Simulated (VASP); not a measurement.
# Cu3Pt (Pm-3m) in VASP: relaxation of the atoms with r2SCAN

Aim: the relaxation of the atoms of Cu3Pt with r2SCAN.

Everything below comes from runs of VASP 6.6.1. Logs are shortened: lines on timing, memory, paths and dates and some standing lists are left out, and cuts for length are marked.

**1. The cell of the first run**

Symmetry: Pm-3m, No. 221, cubic system. Conventional cell: a = 3.661 Å, b = 3.661 Å, c = 3.661 Å, α = 90.00°, β = 90.00°, γ = 90.00°. Within 3.4 Å of Cu (site symmetry 4/mmm) lie 8 Cu at 2.59 Å and 4 Pt at 2.59 Å. Within 3.4 Å of Pt (site symmetry m-3m) lie 12 Cu at 2.59 Å.

**2. Relaxation of the atoms, r2SCAN**

POSCAR

```
Cu3Pt
1.0
    3.6613153500      0.0000000000      0.0000000000
    0.0000000000      3.6613153500      0.0000000000
    0.0000000000      0.0000000000      3.6613153500
Cu Pt
3 1
Direct
    0.0000000000      0.5000000000      0.5000000000
    0.5000000000      0.0000000000      0.5000000000
    0.5000000000      0.5000000000      0.0000000000
    0.0000000000      0.0000000000      0.0000000000
```

INCAR.step1

```
PREC = Accurate ; ENCUT = 520
ISMEAR = -1 ; SIGMA = 0.1
LREAL = False ; LASPH = True
NELM = 80 ; GGA = PE
ALGO = Normal ; EDIFF = 1E-4
LWAVE = True ; LCHARG = False
```

INCAR.step2

```
PREC = Accurate ; ENCUT = 520
EDIFF = 1E-7 ; ISMEAR = -1
SIGMA = 0.1 ; LREAL = False
LASPH = True ; NELM = 80
ALGO = Normal ; ISIF = 2
LWAVE = False ; LCHARG = False
METAGGA = R2SCAN ; LMIXTAU = True
IBRION = 2 ; NSW = 50
EDIFFG = -0.01 ; ISTART = 1
```

KPOINTS

```
regular mesh
0
Gamma
  9 9 9
```

Potentials or basis: VASP PAW PBE potentials, release 64 (Cu, Pt).

Run with:

```console
> cat potpaw_PBE.64/Cu/POTCAR potpaw_PBE.64/Pt/POTCAR > POTCAR
> cp INCAR.step1 INCAR
> mpirun -np 1 vasp_std > vasp.out
> cp INCAR.step2 INCAR
> mpirun -np 1 vasp_std > vasp.out
```

OUTCAR:

```text
PREC = Accurate
   ENCUT = 520
   EDIFF = 1E-7
   ISMEAR = -1
   LREAL = False
   LASPH = True
   NELM = 80
   ISIF = 2
   METAGGA = R2SCAN
   IBRION = 2
   NSW = 50
   EDIFFG = -0.01
   ISTART = 1

 ion  position               nearest neighbor table
   1  0.000  0.500  0.500-   2 2.59   3 2.59   4 2.59   3 2.59   4 2.59   2 2.59   4 2.59   4 2.59
                             2 2.59   3 2.59   3 2.59   2 2.59
   2  0.500  0.000  0.500-   1 2.59   3 2.59   4 2.59   3 2.59   4 2.59   1 2.59   3 2.59   3 2.59
                             1 2.59   4 2.59   4 2.59   1 2.59
   3  0.500  0.500  0.000-   1 2.59   2 2.59   4 2.59   1 2.59   2 2.59   2 2.59   4 2.59   2 2.59
                             1 2.59   4 2.59   1 2.59   4 2.59
   4  0.000  0.000  0.000-   1 2.59   2 2.59   3 2.59   1 2.59   2 2.59   1 2.59   3 2.59   1 2.59
                             2 2.59   3 2.59   2 2.59   3 2.59

  LATTYP: Found a simple cubic cell.
 ALAT       =     3.6613153500

  Lattice vectors:

 A1 = (   3.6613153500,   0.0000000000,   0.0000000000)
 A2 = (   0.0000000000,   3.6613153500,   0.0000000000)
 A3 = (   0.0000000000,   0.0000000000,   3.6613153500)

Analysis of symmetry for initial positions (statically):
=====================================================================
 Subroutine PRICEL returns:
 Original cell was already a primitive cell.

 Routine SETGRP: Setting up the symmetry group for a
 simple cubic supercell.

 Subroutine GETGRP returns: Found 48 space group operations
 (whereof 48 operations were pure point group operations)
 out of a pool of 48 trial point group operations.

The static configuration has the point symmetry O_h .

Analysis of symmetry for dynamics (positions and initial velocities):
=====================================================================
 Subroutine PRICEL returns:
 Original cell was already a primitive cell.

 Routine SETGRP: Setting up the symmetry group for a
 simple cubic supercell.

 Subroutine GETGRP returns: Found 48 space group operations
 (whereof 48 operations were pure point group operations)
 out of a pool of 48 trial point group operations.

The dynamic configuration has the point symmetry O_h .

 Subroutine INISYM returns: Found 48 space group operations
 (whereof 48 operations are pure point group operations),
 and found     1 'primitive' translations

----------------------------------------------------------------------------------------

[... 93 lines left out ...]
   LASPH  =      T    aspherical Exc in radial PAW
   ENCUT  =  520.0 eV  38.22 Ry    6.18 a.u.   6.81  6.81  6.81*2*pi/ulx,y,z
   NELM   =     80;   NELMIN=  2; NELMDL=  0     # of ELM steps
   EDIFF  = 0.1E-06   stopping-criterion for ELM
   LREAL  =      F    real-space projection
   EDIFFG = -.1E-01   stopping-criterion for IOM
   NSW    =     50    number of steps for IOM
   IBRION =      2    ionic relax: 0-MD 1-quasi-New 2-CG
   NFREE  =      1    steps in history (QN), initial steepest desc. (CG)
   ISIF   =      2    stress and relaxation
   ISYM   =      2    0-nonsym 1-usesym 2-fastsym
   POTIM  = 0.5000    time-step for ionic-motion
   TEBEG  =    0.0;   TEEND  =   0.0 temperature during run
   PSTRESS=    0.0 pullay stress
   NELECT =      43.0000    total number of electrons
   NUPDOWN=      -1.0000    fix difference up-down
   EMIN   =  10.00;   EMAX   =-10.00  energy-range for DOS
   EFERMI =   0.00;   METHOD = LEGACY
   ISMEAR =    -1;   SIGMA  =   0.10  broadening in eV -4-tet -1-fermi 0-gaus
   EFERMI_NEDOS =   21; number of points for ismear=-14 and -15
   IALGO  =     38    algorithm
   IMIX   =      4    mixing-type and parameters
     AMIX     =   0.40;   BMIX     =  1.00
     AMIX_MAG =   1.60;   BMIX_MAG =  1.00
  volume/ion in A,a.u.               =      12.27        82.80
  Fermi-wavevector in a.u.,A,eV,Ry     =   1.566488  2.960234 33.387144  2.453886
  Thomas-Fermi vector in A             =   2.668809
   LORBIT       =      0    0 simple, 1 ext, 2 COOP (PROOUT), +10 PAW based schemes
   METAGGA = R2SCAN    functional components
   LHFCALC =     F    Hartree Fock is set to
   AEXX    =    0.0000 exact exchange contribution
   IVDW    =     0    specifies the selected vdW correction
   LEPSILON=     F    determine dielectric tensor
   LRPA    =     F    only Hartree local field effects (RPA)
 conjugate gradient relaxation of ions
 non-spin polarized calculation
  energy-cutoff  :      520.00
  volume of cell :       49.08
 maximum number of plane-waves:      1357
 NGX is ok and might be reduce to    28
   NGX = 13   NGY = 13   NGZ = 13

 number of electron      43.0000064 magnetization

 Free energy of the ion-electron system (eV)
  ---------------------------------------------------
  ext. energy  EPLUGINS =         0.00000000
  ---------------------------------------------------
  free energy    TOTEN  =       -84.62811258 eV

  energy without entropy =      -84.57454416  energy(sigma->0) =      -84.60132837

 E-fermi :   8.5663     XC(G=0): -14.1584

 val. band max:        8.5621049870   @ k =   0.4444   0.4444   0.1111
 cond. band min:       8.5908013650   @ k =   0.4444   0.4444   0.4444
 fundamental gap:      0.0286963780
 Fermi energy:         8.5663010933

 k-point     1 :       0.0000    0.0000    0.0000
  band No.  band energies     occupation
      1      -1.2509      2.00000
      2       2.6404      2.00000
      3       2.6404      2.00000
      4       3.5701      2.00000
      5       3.5701      2.00000
      6       3.5701      2.00000
[... 661 lines left out ...]
     24      11.7844      0.00000
     25      15.8196      0.00000

 [... further k-points ...]
[... 5 lines left out ...]
  --------------------------------------------------------------------------------------
  -------------------------------------------------------------------------------------
  Total        1.4232313      1.4232313      1.4232313      0.0000000      0.0000000     -0.0000000
  in kB       46.4595125     46.4595125     46.4595125      0.0000000      0.0000000     -0.0000000
  external PRESSURE =      46.4595125 kB  Pullay stress =       0.0000000 kB

 VOLUME and BASIS-vectors are now :
 -----------------------------------------------------------------------------
  energy-cutoff  :      520.00
  volume of cell :       49.08
      direct lattice vectors                 reciprocal lattice vectors
     3.661315350  0.000000000  0.000000000     0.273125886  0.000000000  0.000000000
     0.000000000  3.661315350  0.000000000     0.000000000  0.273125886  0.000000000
     0.000000000  0.000000000  3.661315350     0.000000000  0.000000000  0.273125886

 POSITION                                       TOTAL-FORCE (eV/Angst)
 -----------------------------------------------------------------------------------
      0.00000      1.83066      1.83066         0.000000      0.000000      0.000000
      1.83066      0.00000      1.83066         0.000000      0.000000      0.000000
      1.83066      1.83066      0.00000         0.000000      0.000000      0.000000
      0.00000      0.00000      0.00000         0.000000      0.000000      0.000000
 -----------------------------------------------------------------------------------
    total drift:                                0.000000      0.000000      0.000000

  FREE ENERGIE OF THE ION-ELECTRON SYSTEM (eV)
  ---------------------------------------------------
  free  energy   TOTEN  =       -84.6281125794 eV

  energy  without entropy=      -84.5745441594  energy(sigma->0) =      -84.60132837

 reached required accuracy - stopping structural energy minimisation
```

Run time: 2.7 min. Hardware: 1 thread of Intel Xeon 8259CL, shared host; peak memory 0.19 GiB.

What came out:

| Property | Result |
| --- | --- |
| Free energy | -84.6281 eV |
| Pressure after relaxing | 4.6 GPa |
| Band gap on the k mesh | zero (an odd number of electrons rules out a gap without spin polarisation) |

Final structure:
```
CELL_PARAMETERS angstrom
3.66132 0.00000 0.00000
0.00000 3.66132 0.00000
0.00000 0.00000 3.66132
ATOMIC_POSITIONS crystal
Cu 0.00000 0.50000 0.50000
Cu 0.50000 0.00000 0.50000
Cu 0.50000 0.50000 0.00000
Pt 0.00000 0.00000 0.00000
```

Levels at points of the mesh, in eV from the Fermi level:
| k point | band 18 | band 19 | band 20 | band 21 | band 22 | band 23 | band 24 | band 25 |
| --- | --- | --- | --- | --- | --- | --- | --- | --- |
| (0.00, 0.00, 0.00) | -0.78 | -0.14 | -0.14 | -0.14 | 1.99 | 1.99 | 1.99 | 7.69 |

Caveat: the relaxation stopped at its first step, so nothing moved; the PAW data sets were made with another functional, which shifts forces and pressure a little; spin-orbit coupling is left out, which moves the levels of the heavy elements.

The gap in the log of VASP goes by the Fermi energy; the results here count the filled bands.